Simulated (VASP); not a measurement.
# Nb3Te (Pm-3n) in VASP: notebook

The runs below take Nb3Te through single point, with r2SCAN+U.

Program: VASP 6.6.1. These are calculated values, not measurements. Logs are shortened: lines on timing, memory, paths and dates and some standing lists are left out, and cuts for length are marked.

### 1 The cell of the first run

It takes space group Pm-3n (No. 223, cubic). Conventional cell: a = 5.261 Å, b = 5.261 Å, c = 5.261 Å, α = 90.00°, β = 90.00°, γ = 90.00°. Within 3.9 Å of Te (site symmetry m-3) lie 12 Nb at 2.94 Å. Within 3.5 Å of Nb (site symmetry -4m2) lie 10 Nb at 2.63 to 3.22 Å and 4 Te at 2.94 Å.

### 2 Single point, r2SCAN+U, collinear spin

File POSCAR:

```
Nb3Te
1.0
    5.2610000000      0.0000000000      0.0000000000
    0.0000000000      5.2610000000      0.0000000000
    0.0000000000      0.0000000000      5.2610000000
Te Nb
2 6
Direct
    0.0000000000      0.0000000000      0.0000000000
    0.5000000000      0.5000000000      0.5000000000
    0.2500000000      0.0000000000      0.5000000000
    0.5000000000      0.7500000000      0.0000000000
    0.7500000000      0.0000000000      0.5000000000
    0.5000000000      0.2500000000      0.0000000000
    0.0000000000      0.5000000000      0.7500000000
    0.0000000000      0.5000000000      0.2500000000
```

File INCAR.step1:

```
SYSTEM = Nb3Te
  ALGO = Normal
  EDIFF = 1E-4
  ENCUT = 520
  GGA = PE
  ISMEAR = -1
  ISPIN = 2
  LASPH = .TRUE.
  LCHARG = .FALSE.
  LDAU = .TRUE.
  LDAUJ = 0 0
  LDAUL = -1 2
  LDAUTYPE = 2
  LDAUU = 0 0.7
  LMAXMIX = 4
  LREAL = .FALSE.
  LWAVE = .TRUE.
  MAGMOM = 0 0 0.15 0.15 0.15 0.15 0.15 0.15
  NBANDS = 59
  NELM = 150
  NUPDOWN = 0.9
  PREC = Accurate
  SIGMA = 0.05
```

File INCAR.step2:

```
SYSTEM = Nb3Te
  ALGO = Normal
  EDIFF = 1E-6
  ENCUT = 520
  ISIF = 2
  ISMEAR = -1
  ISPIN = 2
  ISTART = 1
  LASPH = .TRUE.
  LCHARG = .FALSE.
  LDAU = .TRUE.
  LDAUJ = 0 0
  LDAUL = -1 2
  LDAUPRINT = 1
  LDAUTYPE = 2
  LDAUU = 0 0.7
  LMAXMIX = 4
  LMIXTAU = .TRUE.
  LORBIT = 11
  LREAL = .FALSE.
  LWAVE = .FALSE.
  MAGMOM = 0 0 0.15 0.15 0.15 0.15 0.15 0.15
  METAGGA = R2SCAN
  NBANDS = 59
  NELM = 150
  NUPDOWN = 0.9
  PREC = Accurate
  SIGMA = 0.05
```

File KPOINTS:

```
k-points
0
G
  4 4 4
  0 0 0
```

Potentials or basis: VASP PAW PBE potentials, release 64 (Te, Nb_sv).

On the command line:

```console
$ cat potpaw_PBE.64/Te/POTCAR potpaw_PBE.64/Nb_sv/POTCAR > POTCAR
$ cp INCAR.step1 INCAR
$ mpirun -np 1 vasp_std > vasp.out
$ cp INCAR.step2 INCAR
$ mpirun -np 1 vasp_std > vasp.out
```

OUTCAR:

```text
SYSTEM = Nb3Te
   EDIFF = 1E-6
   ENCUT = 520
   ISIF = 2
   ISMEAR = -1
   ISPIN = 2
   ISTART = 1
   LASPH = .TRUE.
   LORBIT = 11
   LREAL = .FALSE.
   METAGGA = R2SCAN
   NELM = 150
   NUPDOWN = 0.9
   PREC = Accurate

 ion  position               nearest neighbor table
   1  0.000  0.000  0.000-   3 2.94   4 2.94   5 2.94   6 2.94   7 2.94   8 2.94   3 2.94   5 2.94
                             7 2.94   8 2.94   4 2.94   6 2.94
   2  0.500  0.500  0.500-   3 2.94   4 2.94   5 2.94   6 2.94   7 2.94   8 2.94   4 2.94   6 2.94
                             3 2.94   5 2.94   7 2.94   8 2.94
   3  0.250  0.000  0.500-   5 2.63   5 2.63   1 2.94   1 2.94   2 2.94   2 2.94
   4  0.500  0.750  0.000-   6 2.63   6 2.63   1 2.94   2 2.94   2 2.94   1 2.94
   5  0.750  0.000  0.500-   3 2.63   3 2.63   1 2.94   1 2.94   2 2.94   2 2.94
   6  0.500  0.250  0.000-   4 2.63   4 2.63   1 2.94   2 2.94   2 2.94   1 2.94
   7  0.000  0.500  0.750-   8 2.63   8 2.63   1 2.94   2 2.94   1 2.94   2 2.94
   8  0.000  0.500  0.250-   7 2.63   7 2.63   1 2.94   2 2.94   1 2.94   2 2.94

  LATTYP: Found a simple cubic cell.
 ALAT       =     5.2610000000

  Lattice vectors:

 A1 = (   5.2610000000,   0.0000000000,   0.0000000000)
 A2 = (   0.0000000000,   5.2610000000,   0.0000000000)
 A3 = (   0.0000000000,   0.0000000000,   5.2610000000)

Analysis of symmetry for initial positions (statically):
=====================================================================
 Subroutine PRICEL returns:
 Original cell was already a primitive cell.

 Routine SETGRP: Setting up the symmetry group for a
 simple cubic supercell.

 Subroutine GETGRP returns: Found 48 space group operations
 (whereof 24 operations were pure point group operations)
 out of a pool of 48 trial point group operations.

The static configuration has the point symmetry T_h .
 The point group associated with its full space group is O_h .

Analysis of symmetry for dynamics (positions and initial velocities):
=====================================================================
 Subroutine PRICEL returns:
 Original cell was already a primitive cell.

 Routine SETGRP: Setting up the symmetry group for a
 simple cubic supercell.

 Subroutine GETGRP returns: Found 48 space group operations
 (whereof 24 operations were pure point group operations)
 out of a pool of 48 trial point group operations.

The dynamic configuration has the point symmetry T_h .
 The point group associated with its full space group is O_h .

Analysis of structural, dynamic, and magnetic symmetry:
=====================================================================
 Subroutine PRICEL returns:
 Original cell was already a primitive cell.

 Routine SETGRP: Setting up the symmetry group for a
 simple cubic supercell.

 Subroutine GETGRP returns: Found 48 space group operations
 (whereof 24 operations were pure point group operations)
 out of a pool of 48 trial point group operations.

The overall configuration has the point symmetry T_h .
 The point group associated with its full space group is O_h .

 Subroutine INISYM returns: Found 48 space group operations
 (whereof 24 operations are pure point group operations),
 and found     1 'primitive' translations

----------------------------------------------------------------------------------------

                                     Primitive cell

  volume of cell :     145.6146

  direct lattice vectors                    reciprocal lattice vectors
[... 99 lines left out ...]
   ISMEAR =    -1;   SIGMA  =   0.05  broadening in eV -4-tet -1-fermi 0-gaus
   EFERMI_NEDOS =   21; number of points for ismear=-14 and -15
   IALGO  =     38    algorithm
   IMIX   =      4    mixing-type and parameters
     AMIX     =   0.40;   BMIX     =  1.00
     AMIX_MAG =   1.60;   BMIX_MAG =  1.00
  volume/ion in A,a.u.               =      18.20       122.83
  Fermi-wavevector in a.u.,A,eV,Ry     =   1.394507  2.635236 26.458566  1.944650
  Thomas-Fermi vector in A             =   2.518049
[... 35 lines left out ...]
  ext. energy  EPLUGINS =         0.00000000
  ---------------------------------------------------
  free energy    TOTEN  =      -197.63212505 eV

  energy without entropy =     -197.57851395  energy(sigma->0) =     -197.60531950

 E-fermi :  12.6747     XC(G=0): -13.3753

 val. band max:       13.0080966787   @ k =   0.5000   0.2500   0.0000
 cond. band min:      12.6976586191   @ k =   0.5000   0.5000   0.0000
 fundamental gap:     -0.3104380596
 Fermi energy:        13.0162381650

 spin component 1

 k-point     1 :       0.0000    0.0000    0.0000
  band No.  band energies     occupation
      1     -44.1936      1.00000
      2     -44.1059      1.00000
      3     -44.1059      1.00000
      4     -43.8524      1.00000
      5     -43.8524      1.00000
      6     -43.8524      1.00000
[... 589 lines left out ...]
     56      15.3515      0.00000
     57      15.3515      0.00000
 Fermi energy:        12.6746631524

 spin component 2

 k-point     1 :       0.0000    0.0000    0.0000
  band No.  band energies     occupation
      1     -44.1034      1.00000
      2     -44.0155      1.00000
      3     -44.0155      1.00000
      4     -43.7660      1.00000
      5     -43.7660      1.00000
      6     -43.7660      1.00000
[... 589 lines left out ...]
     56      15.4767      0.00000
     57      15.4767      0.00000
 [bands above 57 left out]

------------------------ aborting loop because EDIFF is reached ----------------------------------------

  FORCE on cell =-STRESS in cart. coord.  units (eV):
  Direction    XX          YY          ZZ          XY          YZ          ZX
  --------------------------------------------------------------------------------------
  -------------------------------------------------------------------------------------
  Total        1.7546115      1.7546115      1.7546115      0.0000000     -0.0000000     -0.0000000
  in kB       19.3057485     19.3057485     19.3057485      0.0000000     -0.0000000     -0.0000000
  external PRESSURE =      19.3057485 kB  Pullay stress =       0.0000000 kB

 VOLUME and BASIS-vectors are now :
 -----------------------------------------------------------------------------
  energy-cutoff  :      520.00
  volume of cell :      145.61
      direct lattice vectors                 reciprocal lattice vectors
     5.261000000  0.000000000  0.000000000     0.190077932  0.000000000  0.000000000
     0.000000000  5.261000000  0.000000000     0.000000000  0.190077932  0.000000000
     0.000000000  0.000000000  5.261000000     0.000000000  0.000000000  0.190077932

 POSITION                                       TOTAL-FORCE (eV/Angst)
 -----------------------------------------------------------------------------------
      0.00000      0.00000      0.00000        -0.000000     -0.000000     -0.000000
      2.63050      2.63050      2.63050        -0.000000     -0.000000     -0.000000
      1.31525      0.00000      2.63050         0.000000     -0.000000     -0.000000
      2.63050      3.94575      0.00000         0.000000      0.000000     -0.000000
      3.94575      0.00000      2.63050        -0.000000      0.000000      0.000000
      2.63050      1.31525      0.00000         0.000000     -0.000000      0.000000
      0.00000      2.63050      3.94575        -0.000000     -0.000000     -0.000000
      0.00000      2.63050      1.31525         0.000000     -0.000000      0.000000
 -----------------------------------------------------------------------------------
    total drift:                                0.000000     -0.000000      0.000000

  FREE ENERGIE OF THE ION-ELECTRON SYSTEM (eV)
  ---------------------------------------------------
  free  energy   TOTEN  =      -197.6321250532 eV

  energy  without entropy=     -197.5785139507  energy(sigma->0) =     -197.60531950

 total charge

# of ion       s       p       d       tot
------------------------------------------
    1        1.304   2.006   0.201   3.511
    2        1.304   2.006   0.201   3.511
    3        2.169   6.002   2.530  10.702
    4        2.169   6.002   2.530  10.702
    5        2.169   6.002   2.530  10.702
    6        2.169   6.002   2.530  10.702
    7        2.169   6.002   2.530  10.702
    8        2.169   6.002   2.530  10.702
--------------------------------------------------
tot         15.622  40.026  15.584  71.232

 magnetization (x)

# of ion       s       p       d       tot
------------------------------------------
    1       -0.001  -0.004   0.011   0.005
    2       -0.001  -0.004   0.011   0.005
    3        0.001   0.004   0.103   0.108
    4        0.001   0.004   0.103   0.108
    5        0.001   0.004   0.103   0.108
    6        0.001   0.004   0.103   0.108
    7        0.001   0.004   0.103   0.108
    8        0.001   0.004   0.103   0.108
--------------------------------------------------
tot          0.003   0.018   0.638   0.659
```

Wall time 5 min (1 thread of Intel Xeon 6975P-C (Granite Rapids), shared host); peak memory 0.38 GiB.

What came out:

```
Free energy                                           : -197.6321 eV
Pressure                                              : 1.9 GPa
Net moment                                            : 0.90 μB per cell
Site moments                                          : Te +0.01; Nb +0.11 μB
Valence electrons inside the program's atomic spheres : Te 3.51; Nb 10.70
```

Eigenvalues of the final occupation matrices:
```
    site  spin  trace               eigenvalues
site 3 d     1   1.34  0.22 0.23 0.23 0.28 0.37
site 3 d     2   1.23  0.19 0.22 0.22 0.27 0.33
site 4 d     1   1.34  0.22 0.23 0.23 0.28 0.37
site 4 d     2   1.23  0.19 0.22 0.22 0.27 0.33
site 5 d     1   1.34  0.22 0.23 0.23 0.28 0.37
site 5 d     2   1.23  0.19 0.22 0.22 0.27 0.33
site 6 d     1   1.34  0.22 0.23 0.23 0.28 0.37
site 6 d     2   1.23  0.19 0.22 0.22 0.27 0.33
site 7 d     1   1.34  0.22 0.23 0.23 0.28 0.37
site 7 d     2   1.23  0.19 0.22 0.22 0.27 0.33
site 8 d     1   1.34  0.22 0.23 0.23 0.28 0.37
site 8 d     2   1.23  0.19 0.22 0.22 0.27 0.33
```

Caveat: the PAW data sets were made with another functional, which shifts forces and pressure a little; spin-orbit coupling is left out, which moves the levels of the heavy elements; the total moment is fixed, so each spin has its own Fermi level and the state may be an excited one; the U is typed as a test and isn't derived for this compound.

### 3 Single point, r2SCAN+U, collinear spin

POSCAR is that of step 2.

File INCAR.step1:

```
PREC = Accurate
ENCUT = 520
ISMEAR = -1
SIGMA = 0.05
LREAL = False
LASPH = True
NELM = 150
ISPIN = 2
MAGMOM = 0 0 0.6 0.6 0.6 0.6 0.6 0.6
NUPDOWN = 3.6
LMAXMIX = 4
LDAU = True
LDAUTYPE = 2
LDAUL = -1 2
LDAUU = 0 0.7
LDAUJ = 0 0
NBANDS = 59
GGA = PE
ALGO = Normal
EDIFF = 1E-4
LWAVE = True
LCHARG = False
```

File INCAR.step2:

```
PREC = Accurate
ENCUT = 520
EDIFF = 1E-6
ISMEAR = -1
SIGMA = 0.05
LREAL = False
LASPH = True
NELM = 150
ALGO = Normal
ISIF = 2
LWAVE = False
LCHARG = False
ISPIN = 2
MAGMOM = 0 0 0.6 0.6 0.6 0.6 0.6 0.6
LORBIT = 11
NUPDOWN = 3.6
LMAXMIX = 4
LDAU = True
LDAUTYPE = 2
LDAUL = -1 2
LDAUU = 0 0.7
LDAUJ = 0 0
LDAUPRINT = 1
METAGGA = R2SCAN
LMIXTAU = True
NBANDS = 59
ISTART = 1
```

File KPOINTS:

```
regular mesh
0
Gamma
  4 4 4
```

Potentials or basis: VASP PAW PBE potentials, release 64 (Te, Nb_sv).

On the command line:

```console
$ cat potpaw_PBE.64/Te/POTCAR potpaw_PBE.64/Nb_sv/POTCAR > POTCAR
$ cp INCAR.step1 INCAR
$ mpirun -np 1 vasp_std > vasp.out
$ cp INCAR.step2 INCAR
$ mpirun -np 1 vasp_std > vasp.out
```

Run time: 16 min. Hardware: 1 thread of Intel Xeon 8259CL, shared host; peak memory 0.39 GiB.

Results (log left out):

| Item | Value |
| --- | --- |
| Free energy | -196.5687 eV |
| Pressure | 4.4 GPa |
| Net moment | 3.60 μB per cell |
| Site moments | Te +0.03; Nb +0.42 μB |
| Valence electrons inside the program's atomic spheres | Te 3.52; Nb 10.71 |

Eigenvalues of the final occupation matrices:
| site | spin | trace | eigenvalues |
| --- | --- | --- | --- |
| site 3 d | 1 | 1.49 | 0.25 0.25 0.27 0.28 0.43 |
| site 3 d | 2 | 1.09 | 0.16 0.20 0.20 0.25 0.27 |
| site 4 d | 1 | 1.49 | 0.25 0.25 0.27 0.28 0.43 |
| site 4 d | 2 | 1.09 | 0.16 0.20 0.20 0.25 0.27 |
| site 5 d | 1 | 1.49 | 0.25 0.25 0.27 0.28 0.43 |
| site 5 d | 2 | 1.09 | 0.16 0.20 0.20 0.25 0.27 |
| site 6 d | 1 | 1.49 | 0.25 0.25 0.27 0.28 0.43 |
| site 6 d | 2 | 1.09 | 0.16 0.20 0.20 0.25 0.27 |
| site 7 d | 1 | 1.49 | 0.25 0.25 0.27 0.28 0.43 |
| site 7 d | 2 | 1.09 | 0.16 0.20 0.20 0.25 0.27 |
| site 8 d | 1 | 1.49 | 0.25 0.25 0.27 0.28 0.43 |
| site 8 d | 2 | 1.09 | 0.16 0.20 0.20 0.25 0.27 |

Caveat: the cell stands under pressure; the PAW data sets were made with another functional, which shifts forces and pressure a little; spin-orbit coupling is left out, which moves the levels of the heavy elements; the total moment is fixed, so each spin has its own Fermi level and the state may be an excited one; the U is typed as a test and isn't derived for this compound.

### 4 Single point, r2SCAN+U, collinear spin

POSCAR is that of step 3.

File INCAR.step1:

```
SYSTEM = Nb3Te
PREC = Accurate
ENCUT = 520
ISMEAR = -1
SIGMA = 0.05
LREAL = .False.
LASPH = .True.
NELM = 150
ISPIN = 2
MAGMOM = 0 0 0.45 0.45 0.45 0.45 0.45 0.45
NUPDOWN = 2.7
LMAXMIX = 4
LDAU = .True.
LDAUTYPE = 2
LDAUL = -1 2
LDAUU = 0 0.7
LDAUJ = 0 0
NBANDS = 59
GGA = PE
ALGO = Normal
EDIFF = 1E-4
LWAVE = .True.
LCHARG = .False.
```

File INCAR.step2:

```
SYSTEM = Nb3Te
PREC = Accurate
ENCUT = 520
EDIFF = 1E-6
ISMEAR = -1
SIGMA = 0.05
LREAL = .False.
LASPH = .True.
NELM = 150
ALGO = Normal
ISIF = 2
LWAVE = .False.
LCHARG = .False.
ISPIN = 2
MAGMOM = 0 0 0.45 0.45 0.45 0.45 0.45 0.45
LORBIT = 11
NUPDOWN = 2.7
LMAXMIX = 4
LDAU = .True.
LDAUTYPE = 2
LDAUL = -1 2
LDAUU = 0 0.7
LDAUJ = 0 0
LDAUPRINT = 1
METAGGA = R2SCAN
LMIXTAU = .True.
NBANDS = 59
ISTART = 1
```

File KPOINTS:

```
regular mesh
0
Gamma
  4 4 4
  0 0 0
```

On the command line:

```console
$ cat potpaw_PBE.64/Te/POTCAR potpaw_PBE.64/Nb_sv/POTCAR > POTCAR
$ cp INCAR.step1 INCAR
$ mpirun -np 1 vasp_std > vasp.out
$ cp INCAR.step2 INCAR
$ mpirun -np 1 vasp_std > vasp.out
```

It took 5.3 min on 1 thread of Intel Xeon 6975P-C (Granite Rapids), shared host; peak memory 0.38 GiB.

The run converged. Its results:

```yaml
Free_energy: -197.0632 eV
Pressure: 3.5 GPa
Net_moment: 2.70 μB per cell
Site_moments: Te +0.02; Nb +0.32 μB
Valence_electrons_inside_the_program's_atomic_spheres: Te 3.52; Nb 10.71
```

Eigenvalues of the final occupation matrices:
```
    site  spin  trace               eigenvalues
site 3 d     1   1.43  0.25 0.25 0.25 0.28 0.41
site 3 d     2   1.13  0.17 0.21 0.21 0.26 0.29
site 4 d     1   1.43  0.25 0.25 0.25 0.28 0.41
site 4 d     2   1.13  0.17 0.21 0.21 0.26 0.29
site 5 d     1   1.43  0.25 0.25 0.25 0.28 0.41
site 5 d     2   1.13  0.17 0.21 0.21 0.26 0.29
site 6 d     1   1.43  0.25 0.25 0.25 0.28 0.41
site 6 d     2   1.13  0.17 0.21 0.21 0.26 0.29
site 7 d     1   1.43  0.25 0.25 0.25 0.28 0.41
site 7 d     2   1.13  0.17 0.21 0.21 0.26 0.29
site 8 d     1   1.43  0.25 0.25 0.25 0.28 0.41
site 8 d     2   1.13  0.17 0.21 0.21 0.26 0.29
```

Caveat: the cell stands under pressure; the PAW data sets were made with another functional, which shifts forces and pressure a little; spin-orbit coupling is left out, which moves the levels of the heavy elements; the total moment is fixed, so each spin has its own Fermi level and the state may be an excited one; the U is typed as a test and isn't derived for this compound.

### 5 Single point, r2SCAN+U, collinear spin

POSCAR is that of step 4.

File INCAR.step1:

```
SYSTEM = Nb3Te
ALGO = Normal
EDIFF = 1E-4
ENCUT = 520
GGA = PE
ISMEAR = -1
ISPIN = 2
LASPH = .True.
LCHARG = .False.
LDAU = .True.
LDAUJ = 0 0
LDAUL = -1 2
LDAUTYPE = 2
LDAUU = 0 0.7
LMAXMIX = 4
LREAL = .False.
LWAVE = .True.
MAGMOM = 0 0 0.375 0.375 0.375 0.375 0.375 0.375
NBANDS = 59
NELM = 150
NUPDOWN = 2.25
PREC = Accurate
SIGMA = 0.05
```

File INCAR.step2:

```
SYSTEM = Nb3Te
ALGO = Normal
EDIFF = 1E-6
ENCUT = 520
ISIF = 2
ISMEAR = -1
ISPIN = 2
ISTART = 1
LASPH = .True.
LCHARG = .False.
LDAU = .True.
LDAUJ = 0 0
LDAUL = -1 2
LDAUPRINT = 1
LDAUTYPE = 2
LDAUU = 0 0.7
LMAXMIX = 4
LMIXTAU = .True.
LORBIT = 11
LREAL = .False.
LWAVE = .False.
MAGMOM = 0 0 0.375 0.375 0.375 0.375 0.375 0.375
METAGGA = R2SCAN
NBANDS = 59
NELM = 150
NUPDOWN = 2.25
PREC = Accurate
SIGMA = 0.05
```

File KPOINTS:

```
k-points
0
Gamma
  4 4 4
  0 0 0
```

On the command line:

```console
$ cat potpaw_PBE.64/Te/POTCAR potpaw_PBE.64/Nb_sv/POTCAR > POTCAR
$ cp INCAR.step1 INCAR
$ mpirun -np 1 vasp_std > vasp.out
$ cp INCAR.step2 INCAR
$ mpirun -np 1 vasp_std > vasp.out
```

It took 6.4 min on 1 thread of Intel Xeon Platinum 8488C (Sapphire Rapids), shared host; peak memory 0.38 GiB.

It converged, with:

```
Free energy                                           : -197.2774 eV
Pressure                                              : 3.0 GPa
Net moment                                            : 2.25 μB per cell
Site moments                                          : Te +0.02; Nb +0.26 μB
Valence electrons inside the program's atomic spheres : Te 3.52; Nb 10.70
```

Eigenvalues of the final occupation matrices:
```csv
site,spin,trace,eigenvalues
site 3 d,1,1.41,0.24 0.25 0.25 0.28 0.39
site 3 d,2,1.16,0.18 0.21 0.21 0.26 0.30
site 4 d,1,1.41,0.24 0.25 0.25 0.28 0.39
site 4 d,2,1.16,0.18 0.21 0.21 0.26 0.30
site 5 d,1,1.41,0.24 0.25 0.25 0.28 0.39
site 5 d,2,1.16,0.18 0.21 0.21 0.26 0.30
site 6 d,1,1.41,0.24 0.25 0.25 0.28 0.39
site 6 d,2,1.16,0.18 0.21 0.21 0.26 0.30
site 7 d,1,1.41,0.24 0.25 0.25 0.28 0.39
site 7 d,2,1.16,0.18 0.21 0.21 0.26 0.30
site 8 d,1,1.41,0.24 0.25 0.25 0.28 0.39
site 8 d,2,1.16,0.18 0.21 0.21 0.26 0.30
```

Caveat: the cell stands under pressure; the PAW data sets were made with another functional, which shifts forces and pressure a little; spin-orbit coupling is left out, which moves the levels of the heavy elements; the total moment is fixed, so each spin has its own Fermi level and the state may be an excited one; the U is typed as a test and isn't derived for this compound.

### 6 The runs side by side

```csv
fixed moment (μB),pressure (GPa),moment (μB)
0.9,1.9,0.90
3.6,4.4,3.60
2.7,3.5,2.70
2.25,3.0,2.25
```

Alike in all rows: task single point; level r2SCAN+U; potentials or basis VASP PAW PBE potentials, release 64 (Te, Nb_sv); spin collinear; Nb d U = 0.7 eV; cell as given; k mesh 4 × 4 × 4; cutoff (eV) 520; smearing fermi-dirac 0.05 eV.

Caveats: the PAW data sets were made with another functional, which shifts forces and pressure a little; spin-orbit coupling is left out, which moves the levels of the heavy elements; the total moment is fixed, so each spin has its own Fermi level and the state may be an excited one; the U is typed as a test and isn't derived for this compound; the cell stands under pressure (at least some runs).

Absolute energies hang on the potentials; compare differences alone.
